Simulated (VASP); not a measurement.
# Settings for CdS: excitons by G0W0 and the Bethe-Salpeter equation

CdS, F-43m (no. 216), 2 atoms in the cell. PBE, G0W0 and BSE; PAW potentials Cd_GW, S_GW (PBE set). VASP 6.6.1.

Wanted: first bright excitation within 0.05 eV; spectrum broadened by 0.3 eV (imaginary part of ε) within 12 %.

GW step before the BSE: G0W0.

POSCAR:
```
CdS
1.0
    0.0000000000      2.9165000000      2.9165000000
    2.9165000000      0.0000000000      2.9165000000
    2.9165000000      2.9165000000      0.0000000000
Cd S
1 1
Direct
    0.0000000000      0.0000000000      0.0000000000
    0.7500000000      0.7500000000      0.7500000000
```

The series start from Conduction bands in the pairs: 4; Valence bands in the pairs: 3; Largest pair energy (eV): 25; Grid for exchange-like terms: Normal; Cutoff of the response function (eV): 120; Bands in all (NBANDS): 69; Frequency points: 48; k mesh: 3 × 3 × 3. Each series keeps the choices made before it, and each single choice may use up half of a tolerance.

## Conduction bands in the pairs

| Conduction bands in the pairs | First bright excitation (eV) | Spectrum broadened by 0.3 eV (imaginary part of ε), largest deviation against the largest value | Time (s) |
|---|---|---|---|
| 1 | 1.558 | 21 % | 13 |
| 2 | 1.557 | 19 % | 14 |
| 4 | 1.555 | 2.7 % | 14 |
| 8 (reference) | 1.552 | 0 % | 15 |

Chosen: 4, the loosest value from which every tighter one stays within half of the tolerance.

## Valence bands in the pairs

| Valence bands in the pairs | First bright excitation (eV) | Spectrum broadened by 0.3 eV (imaginary part of ε), largest deviation against the largest value | Time (s) |
|---|---|---|---|
| 1 | 1.558 | 68 % | 14 |
| 2 | 1.556 | 33 % | 14 |
| 3 | 1.555 | 0.69 % | 14 |
| 4 | 1.554 | 0.83 % | 14 |
| 6 (reference) | 1.554 | 0 % | 14 |

Chosen: 3.

## Largest pair energy (eV)

| Largest pair energy (eV) | First bright excitation (eV) | Spectrum broadened by 0.3 eV (imaginary part of ε), largest deviation against the largest value | Time (s) |
|---|---|---|---|
| 9 | 1.556 | 11 % | 14 |
| 13 | 1.555 | 0.08 % | 14 |
| 18 | 1.555 | 0.013 % | 14 |
| 25 (reference) | 1.555 | 0 % | 14 |

Chosen: 13.

## Grid for exchange-like terms

| Grid for exchange-like terms | First bright excitation (eV) | Spectrum broadened by 0.3 eV (imaginary part of ε), largest deviation against the largest value | Time (s) |
|---|---|---|---|
| Normal | 1.555 | 0 % | 14 |
| Fast | 1.555 | 0.0042 % | 14 |

Chosen: Normal; no other choice that stays within half of the tolerance saves 30 % of the time.

## Cutoff of the response function (eV)

| Cutoff of the response function (eV) | First bright excitation (eV) | Spectrum broadened by 0.3 eV (imaginary part of ε), largest deviation against the largest value | Time (s) |
|---|---|---|---|
| 50 | 1.438 | 20 % | 13 |
| 80 | 1.525 | 5.8 % | 14 |
| 120 | 1.555 | 0.78 % | 14 |
| 160 (reference) | 1.558 | 0 % | 15 |

Chosen: 120.

## Bands in all (NBANDS)

| Bands in all (NBANDS) | First bright excitation (eV) | Spectrum broadened by 0.3 eV (imaginary part of ε), largest deviation against the largest value | Time (s) |
|---|---|---|---|
| 33 | 1.595 | 6.5 % | 12 |
| 49 | 1.539 | 10 % | 13 |
| 69 | 1.555 | 7.4 % | 14 |
| 109 (reference) | 1.601 | 0 % | 15 |

Chosen: 109; the next looser run is off by more than half of the tolerance, so convergence isn't shown beyond this value.

## Frequency points

| Frequency points | First bright excitation (eV) | Spectrum broadened by 0.3 eV (imaginary part of ε), largest deviation against the largest value | Time (s) |
|---|---|---|---|
| 24 | 1.939 | 53 % | 39 |
| 48 | 1.601 | 4.1 % | 15 |
| 72 (reference) | 1.575 | 0 % | 16 |

Chosen: 72; the next looser run is off by more than half of the tolerance, so convergence isn't shown beyond this value.

## k mesh

| k mesh | First bright excitation (eV) | Spectrum broadened by 0.3 eV (imaginary part of ε), largest deviation against the largest value | Time (s) |
|---|---|---|---|
| 2 × 2 × 2 | 1.479 | 1560 % | 10 |
| 3 × 3 × 3 | 1.575 | 326 % | 16 |
| 4 × 4 × 4 | 1.619 | 103 % | 32 |
| 5 × 5 × 5 | 1.661 | 32 % | 70 |
| 6 × 6 × 6 (reference) | 1.696 | 0 % | 171 |

Chosen: 6 × 6 × 6; the next looser run is off by more than half of the tolerance, so convergence isn't shown beyond this value.

## All choices together

| Input | First bright excitation (eV) | Spectrum broadened by 0.3 eV (imaginary part of ε), largest deviation against the largest value | Time (s) |
|---|---|---|---|
| coarsest mesh, default bands (naive) | 1.466 | 1552 % | 10 |
| chosen settings | 1.696 | 9.1 % | 171 |
| reference settings throughout | 1.712 | 0 % | 501 |

The chosen settings stay within the tolerance of the reference run, but the reference itself isn't shown to be converged in: Bands in all (NBANDS), Frequency points, k mesh.

## The input

INCAR.step1:
```
PREC = Accurate
ENCUT = 260
ISMEAR = 0
SIGMA = 0.02
EDIFF = 1E-8
LASPH = True
KPAR = 4
LWAVE = True
LCHARG = False
```

INCAR.step2:
```
PREC = Accurate
ENCUT = 260
ISMEAR = 0
SIGMA = 0.02
EDIFF = 1E-7
LASPH = True
KPAR = 4
LWAVE = True
LCHARG = False
ALGO = Exact
NELM = 1
LOPTICS = True
ISTART = 1
NBANDS = 109
NEDOS = 2000
```

INCAR.step3:
```
PREC = Accurate
ENCUT = 260
ISMEAR = 0
SIGMA = 0.02
LASPH = True
KPAR = 4
LWAVE = True
LCHARG = False
ALGO = EVGW0
NELMGW = 1
ISTART = 1
NBANDS = 109
ENCUTGW = 120
NOMEGA = 72
NBANDSGW = 25
PRECFOCK = Fast
```

INCAR.step4:
```
PREC = Accurate
ENCUT = 260
ISMEAR = 0
SIGMA = 0.02
LASPH = True
KPAR = 4
LWAVE = False
LCHARG = False
ALGO = BSE
NBANDS = 109
NBANDSO = 3
NBANDSV = 4
IBSE = 2
NBSEEIG = 4
ENCUTGW = 120
PRECFOCK = Normal
ANTIRES = 0
OMEGAMAX = 13
CSHIFT = 0.15
NOMEGA = 1000
ISTART = 1
```

KPOINTS:
```
Automatic mesh
0
Gamma
  6 6 6
  0 0 0
```

Commands (each step's output is kept before the next begins):
```
cat potpaw_PBE.64/Cd_GW/POTCAR potpaw_PBE.64/S_GW/POTCAR > POTCAR
cp INCAR.step1 INCAR
mpirun -np 4 vasp_std > vasp.out
cp INCAR.step2 INCAR
mpirun -np 4 vasp_std > vasp.out
cp INCAR.step3 INCAR
mpirun -np 4 vasp_std > vasp.out
cp INCAR.step4 INCAR
mpirun -np 4 vasp_std > vasp.out
```

Limits: The 6×6×6 mesh is coarse for a spectrum: peaks stand apart that a denser mesh merges, and ε at zero frequency can be far too high in small-gap crystals; the k mesh sets how far the pair can spread, so a weakly bound exciton's binding is too large on it; spin-orbit coupling is left out, which can matter with atoms this heavy; bands, mesh and cutoff of the G0W0 step are small, so absolute energies aren't converged.

The chosen input took VASP 6.6.1 171 s on 4 cores (Intel Xeon 6975P-C (Granite Rapids)), a shared host.

## An input that fails: NBANDSO 1, NBANDSV 1, OMEGAMAX 1

VASP's message: The number of conduction band and valence band pairs is zero. This indicates that NBANDSV or NBANDSO are not properly set up. The VASP default is to set them to the number of occupied orbitals. Try to set them manually. It is also possible that OMEGAMAX is too small; please increase ….

Changed tags against the starting input:
```
(step 4)
- NBANDSO = 3
- NBANDSV = 4
- OMEGAMAX = 25
+ NBANDSO = 1
+ NBANDSV = 1
+ OMEGAMAX = 1.0
```
